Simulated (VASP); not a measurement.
# Ti2CuSb3 (P-4m2) in VASP: notebook

The runs below take Ti2CuSb3 through single point, relaxation of shape and atoms at fixed volume, with PBEsol.

Everything below comes from runs of VASP 6.6.1. Logs are shortened: lines on timing, memory, paths and dates and some standing lists are left out, and cuts for length are marked.

### Step 1. The cell of the first run

Symmetry: P-4m2, No. 115, tetragonal system. Conventional cell: a = 3.824 Å, b = 3.824 Å, c = 8.048 Å, α = 90.00°, β = 90.00°, γ = 90.00°. Ti (site symmetry 2mm) has 7 Sb at 2.84 to 2.94 Å and 2 Cu at 2.85 Å and 4 Ti at 3.82 Å within 3.9 Å. Cu (site symmetry -4m2) has 8 Sb at 2.70 to 3.55 Å and 4 Ti at 2.85 Å within 3.6 Å. Sb (site symmetry 2mm) has 5 Ti at 2.84 to 2.94 Å and 10 Sb at 3.40 to 3.82 Å and 2 Cu at 3.55 Å within 3.9 Å. Within 3.6 Å of Sb (site symmetry -4m2) lie 4 Cu at 2.70 Å and 4 Ti at 2.85 Å and 4 Sb at 3.55 Å.

### Step 2. Single point, PBEsol (biaxial strain in the a-b plane: +2.0 %, then relaxed in part)

Contents of INCAR:

```
SYSTEM = Ti2CuSb3
  PREC = Accurate
  ENCUT = 520
  EDIFF = 1E-7
  ISMEAR = 0
  SIGMA = 0.1
  LREAL = .FALSE.
  LASPH = .TRUE.
  NELM = 60
  ALGO = Normal
  ISIF = 2
  LWAVE = .FALSE.
  LCHARG = .FALSE.
  GGA = PS
  NBANDS = 34
```

Contents of KPOINTS:

```
Automatic mesh
0
G
  10 10 6
  0 0 0
```

Contents of POSCAR:

```
Ti2CuSb3
1.0
    3.8236958100      0.0000000000      0.0000000000
    0.0000000000      3.8236958100      0.0000000000
    0.0000000000      0.0000000000      8.0480291389
Ti Cu Sb
2 1 3
Direct
    0.0000000000      0.5000000000      0.7369816511
    0.5000000000      0.0000000000      0.2630183489
    0.0000000000      0.0000000000      0.0000000000
    0.0000000000      0.5000000000      0.3718733536
    0.5000000000      0.0000000000      0.6281266464
    0.5000000000      0.5000000000      0.0000000000
```

Potentials or basis: VASP PAW PBE potentials, release 64 (Ti_sv, Cu, Sb).

Run with:

```console
$ cat potpaw_PBE.64/Ti_sv/POTCAR potpaw_PBE.64/Cu/POTCAR potpaw_PBE.64/Sb/POTCAR > POTCAR
$ mpirun -np 1 vasp_std > vasp.out
```

OUTCAR:

```text
SYSTEM = Ti2CuSb3
   PREC = Accurate
   ENCUT = 520
   EDIFF = 1E-7
   ISMEAR = 0
   LREAL = .FALSE.
   LASPH = .TRUE.
   NELM = 60
   ISIF = 2
   GGA = PS

 ion  position               nearest neighbor table
   1  0.000  0.500  0.737-   5 2.84   5 2.84   5 2.84   5 2.84   3 2.85   6 2.85   6 2.85   3 2.85
                             4 2.94
   2  0.500  0.000  0.263-   4 2.84   4 2.84   4 2.84   4 2.84   6 2.85   3 2.85   6 2.85   3 2.85
                             5 2.94
   3  0.000  0.000  0.000-   6 2.70   6 2.70   6 2.70   6 2.70   2 2.85   2 2.85   1 2.85   1 2.85

   4  0.000  0.500  0.372-   2 2.84   2 2.84   2 2.84   2 2.84   1 2.94   5 3.40   5 3.40   5 3.40
                             5 3.40   6 3.55   6 3.55
   5  0.500  0.000  0.628-   1 2.84   1 2.84   1 2.84   1 2.84   2 2.94   4 3.40   4 3.40   4 3.40
                             4 3.40   6 3.55   6 3.55
   6  0.500  0.500  0.000-   3 2.70   3 2.70   3 2.70   3 2.70   2 2.85   1 2.85   1 2.85   2 2.85
                             4 3.55   5 3.55   4 3.55   5 3.55

  LATTYP: Found a simple tetragonal cell.
 ALAT       =     3.8236958100
 C/A-ratio  =     2.1047775605

  Lattice vectors:

 A1 = (   3.8236958100,   0.0000000000,   0.0000000000)
 A2 = (   0.0000000000,   3.8236958100,   0.0000000000)
 A3 = (   0.0000000000,   0.0000000000,   8.0480291389)

Analysis of symmetry for initial positions (statically):
=====================================================================
 Subroutine PRICEL returns:
 Original cell was already a primitive cell.

 Routine SETGRP: Setting up the symmetry group for a
 simple tetragonal supercell.

 Subroutine GETGRP returns: Found  8 space group operations
 (whereof  8 operations were pure point group operations)
 out of a pool of 16 trial point group operations.

The static configuration has the point symmetry D_2d.

Analysis of symmetry for dynamics (positions and initial velocities):
=====================================================================
 Subroutine PRICEL returns:
 Original cell was already a primitive cell.

 Routine SETGRP: Setting up the symmetry group for a
 simple tetragonal supercell.

 Subroutine GETGRP returns: Found  8 space group operations
 (whereof  8 operations were pure point group operations)
 out of a pool of 16 trial point group operations.

The dynamic configuration has the point symmetry D_2d.

 Subroutine INISYM returns: Found  8 space group operations
 (whereof  8 operations are pure point group operations),
 and found     1 'primitive' translations

----------------------------------------------------------------------------------------

                                     Primitive cell

  volume of cell :     117.6674

  direct lattice vectors                    reciprocal lattice vectors
     3.823695810  0.000000000  0.000000000     0.261527080  0.000000000  0.000000000
     0.000000000  3.823695810  0.000000000     0.000000000  0.261527080  0.000000000
     0.000000000  0.000000000  8.048029139     0.000000000  0.000000000  0.124254023

  length of vectors
     3.823695810  3.823695810  8.048029139     0.261527080  0.261527080  0.124254023

  position of ions in fractional coordinates (direct lattice)
     0.000000000  0.500000000  0.736981651
     0.500000000  0.000000000  0.263018349
     0.000000000  0.000000000  0.000000000
     0.000000000  0.500000000  0.371873354
     0.500000000  0.000000000  0.628126646
     0.500000000  0.500000000  0.000000000

  ion indices of the primitive-cell ions
   primitive index   ion index
                 1           1
                 2           2
                 3           3
                 4           4
                 5           5
                 6           6

----------------------------------------------------------------------------------------

 KPOINTS: Automatic mesh

Automatic generation of k-mesh.
 Grid dimensions read from file:
 generate k-points for:   10   10    6

 Generating k-lattice:

  Cartesian coordinates                     Fractional coordinates (reciprocal lattice)
     0.026152708  0.000000000  0.000000000     0.100000000  0.000000000  0.000000000
     0.000000000  0.026152708  0.000000000     0.000000000  0.100000000  0.000000000
     0.000000000  0.000000000  0.020709004     0.000000000  0.000000000  0.166666667

  Length of vectors
     0.026152708  0.026152708  0.020709004

  Shift w.r.t. Gamma in fractional coordinates (k-lattice)
     0.000000000  0.000000000  0.000000000

 Subroutine IBZKPT returns following result:
 ===========================================

 Found     84 irreducible k-points:

 Following reciprocal coordinates:
            Coordinates               Weight
  0.000000  0.000000  0.000000      1.000000
  0.100000  0.000000  0.000000      4.000000
  0.200000  0.000000  0.000000      4.000000
  0.300000  0.000000  0.000000      4.000000
  0.400000  0.000000  0.000000      4.000000
  0.500000  0.000000  0.000000      2.000000
[... 16 lines left out ...]
  0.100000  0.000000  0.166667      8.000000
  0.200000  0.000000  0.166667      8.000000
 [... further k-points ...]
   k-points           NKPTS =     84   k-points in BZ     NKDIM =     84   number of bands    NBANDS=     34
   number of dos      NEDOS =    301   number of ions     NIONS =      6
   total plane-waves  NPLWV =  47040
   dimension x,y,z NGX =    28 NGY =   28 NGZ =   60
   dimension x,y,z NGXF=    56 NGYF=   56 NGZF=  120
   ions per type =               2   1   3
   NGX,Y,Z   is equivalent  to a cutoff of  12.17, 12.17, 12.39 a.u.
   NGXF,Y,Z  is equivalent  to a cutoff of  24.35, 24.35, 24.79 a.u.
 SYSTEM =  Ti2CuSb3
   PREC   = accura    normal or accurate (medium, high low for compatibility)
   ISTART =      0    job   : 0-new  1-cont  2-samecut
   ICHARG =      2    charge: 1-file 2-atom 10-const
   ISPIN  =      1    spin polarized calculation?
   LNONCOLLINEAR =      F non collinear calculations
   LSORBIT =      F    spin-orbit coupling
   LASPH  =      T    aspherical Exc in radial PAW
   ENCUT  =  520.0 eV  38.22 Ry    6.18 a.u.   7.11  7.11 14.96*2*pi/ulx,y,z
   NELM   =     60;   NELMIN=  2; NELMDL= -5     # of ELM steps
   EDIFF  = 0.1E-06   stopping-criterion for ELM
   LREAL  =      F    real-space projection
   EDIFFG = 0.1E-05   stopping-criterion for IOM
   NSW    =      0    number of steps for IOM
   IBRION =     -1    ionic relax: 0-MD 1-quasi-New 2-CG
   NFREE  =      0    steps in history (QN), initial steepest desc. (CG)
   ISIF   =      2    stress and relaxation
   ISYM   =      2    0-nonsym 1-usesym 2-fastsym
   POTIM  = 0.5000    time-step for ionic-motion
   TEBEG  =    0.0;   TEEND  =   0.0 temperature during run
   PSTRESS=    0.0 pullay stress
   NELECT =      50.0000    total number of electrons
   NUPDOWN=      -1.0000    fix difference up-down
   EMIN   =  10.00;   EMAX   =-10.00  energy-range for DOS
   EFERMI =   0.00;   METHOD = LEGACY
   ISMEAR =     0;   SIGMA  =   0.10  broadening in eV -4-tet -1-fermi 0-gaus
   EFERMI_NEDOS =   21; number of points for ismear=-14 and -15
   IALGO  =     38    algorithm
   IMIX   =      4    mixing-type and parameters
     AMIX     =   0.40;   BMIX     =  1.00
     AMIX_MAG =   1.60;   BMIX_MAG =  1.00
  volume/ion in A,a.u.               =      19.61       132.34
  Fermi-wavevector in a.u.,A,eV,Ry     =   1.230777  2.325832 20.610274  1.514812
  Thomas-Fermi vector in A             =   2.365613
   LORBIT       =      0    0 simple, 1 ext, 2 COOP (PROOUT), +10 PAW based schemes
   GGA     = PS    functional components
   LHFCALC =     F    Hartree Fock is set to
   AEXX    =    0.0000 exact exchange contribution
   IVDW    =     0    specifies the selected vdW correction
   LEPSILON=     F    determine dielectric tensor
   LRPA    =     F    only Hartree local field effects (RPA)
 non-spin polarized calculation
 Gauss-broadening in eV      SIGMA  =   0.10
  energy-cutoff  :      520.00
  volume of cell :      117.67
 maximum number of plane-waves:      3200
   NGX = 15   NGY = 15   NGZ = 29

 number of electron      49.9999991 magnetization

 Free energy of the ion-electron system (eV)
  ---------------------------------------------------
  ext. energy  EPLUGINS =         0.00000000
  ---------------------------------------------------
  free energy    TOTEN  =       -36.75670204 eV

  energy without entropy =      -36.73178367  energy(sigma->0) =      -36.74424286

 E-fermi :   8.9125     XC(G=0): -11.2745

 val. band max:        8.9071670168   @ k =   0.5000   0.5000   0.1667
 cond. band min:       8.9176058656   @ k =   0.3000   0.0000   0.5000
 fundamental gap:      0.0104388488
 Fermi energy:         8.9125288485

 k-point     1 :       0.0000    0.0000    0.0000
  band No.  band energies     occupation
      1     -47.8238      2.00000
      2     -47.8235      2.00000
      3     -24.2415      2.00000
      4     -24.2415      2.00000
      5     -24.2155      2.00000
      6     -24.2074      2.00000
[... 26 lines left out ...]
     33      11.3856      0.00000
     34      12.5218      0.00000

 k-point     2 :       0.1000    0.0000    0.0000
  band No.  band energies     occupation
      1     -47.8237      2.00000
      2     -47.8234      2.00000
      3     -24.2440      2.00000
      4     -24.2411      2.00000
      5     -24.2150      2.00000
      6     -24.2074      2.00000
[... 26 lines left out ...]
     33      11.5816      0.00000
     34      12.5553      0.00000

 k-point     3 :       0.2000    0.0000    0.0000
  band No.  band energies     occupation
      1     -47.8234      2.00000
      2     -47.8231      2.00000
      3     -24.2504      2.00000
      4     -24.2401      2.00000
      5     -24.2137      2.00000
      6     -24.2072      2.00000
[... 26 lines left out ...]
     33      12.3008      0.00000
     34      12.6444      0.00000
[... 704 lines left out ...]
 k-point    23 :       0.1000    0.0000    0.1667
  band No.  band energies     occupation
      1     -47.8237      2.00000
      2     -47.8234      2.00000
      3     -24.2440      2.00000
      4     -24.2411      2.00000
      5     -24.2145      2.00000
      6     -24.2078      2.00000
[... 26 lines left out ...]
     33      11.7290      0.00000
     34      12.6269      0.00000

 k-point    24 :       0.2000    0.0000    0.1667
  band No.  band energies     occupation
      1     -47.8233      2.00000
      2     -47.8231      2.00000
      3     -24.2504      2.00000
      4     -24.2401      2.00000
      5     -24.2133      2.00000
      6     -24.2076      2.00000
[... 26 lines left out ...]
     33      12.0442      0.00000
     34      12.8083      0.00000

 [... further k-points ...]

------------------------ aborting loop because EDIFF is reached ----------------------------------------

  FORCE on cell =-STRESS in cart. coord.  units (eV):
  Direction    XX          YY          ZZ          XY          YZ          ZX
  --------------------------------------------------------------------------------------
  -------------------------------------------------------------------------------------
  Total       -2.5627023     -2.5627023      0.1147772      0.0000000     -0.0000000     -0.0000000
  in kB      -34.8941432    -34.8941432      1.5628242      0.0000000     -0.0000000     -0.0000000
  external PRESSURE =     -22.7418207 kB  Pullay stress =       0.0000000 kB

 VOLUME and BASIS-vectors are now :
 -----------------------------------------------------------------------------
  energy-cutoff  :      520.00
  volume of cell :      117.67
      direct lattice vectors                 reciprocal lattice vectors
     3.823695810  0.000000000  0.000000000     0.261527080  0.000000000  0.000000000
     0.000000000  3.823695810  0.000000000     0.000000000  0.261527080  0.000000000
     0.000000000  0.000000000  8.048029139     0.000000000  0.000000000  0.124254023

 POSITION                                       TOTAL-FORCE (eV/Angst)
 -----------------------------------------------------------------------------------
      0.00000      1.91185      5.93125        -0.000000      0.000000     -0.005251
      1.91185      0.00000      2.11678         0.000000     -0.000000      0.005251
      0.00000      0.00000      0.00000         0.000000      0.000000      0.000000
      0.00000      1.91185      2.99285         0.000000     -0.000000     -0.001552
      1.91185      0.00000      5.05518         0.000000      0.000000      0.001552
      1.91185      1.91185      0.00000        -0.000000      0.000000      0.000000
 -----------------------------------------------------------------------------------
    total drift:                               -0.000000     -0.000000     -0.000000

  FREE ENERGIE OF THE ION-ELECTRON SYSTEM (eV)
  ---------------------------------------------------
  free  energy   TOTEN  =       -36.7567020425 eV

  energy  without entropy=      -36.7317836693  energy(sigma->0) =      -36.74424286
```

It took 3.1 min on 1 thread of Intel Xeon 6975P-C (Granite Rapids), shared host; peak memory 0.44 GiB.

Results:

```yaml
Free_energy: -36.7567 eV
Pressure: -2.3 GPa
Largest_force: 0.005 eV/Å
Band_gap_on_the_k_mesh: zero (bands 25 and 26 overlap by 1.93 eV)
```

Forces on the atoms (eV/Å):
```
Ti   0.000  0.000 -0.005
Ti   0.000  0.000  0.005
Cu   0.000  0.000  0.000
Sb   0.000  0.000 -0.002
Sb   0.000  0.000  0.002
Sb   0.000  0.000  0.000
```

Caveat: the cell differs from its parent crystal (biaxial strain in the a-b plane: +2.0 %, then relaxed in part); the PAW data sets were made with another functional, which shifts forces and pressure a little; spin-orbit coupling is left out, which moves the levels of the heavy elements.

(Part 1 of 2 ends here.)
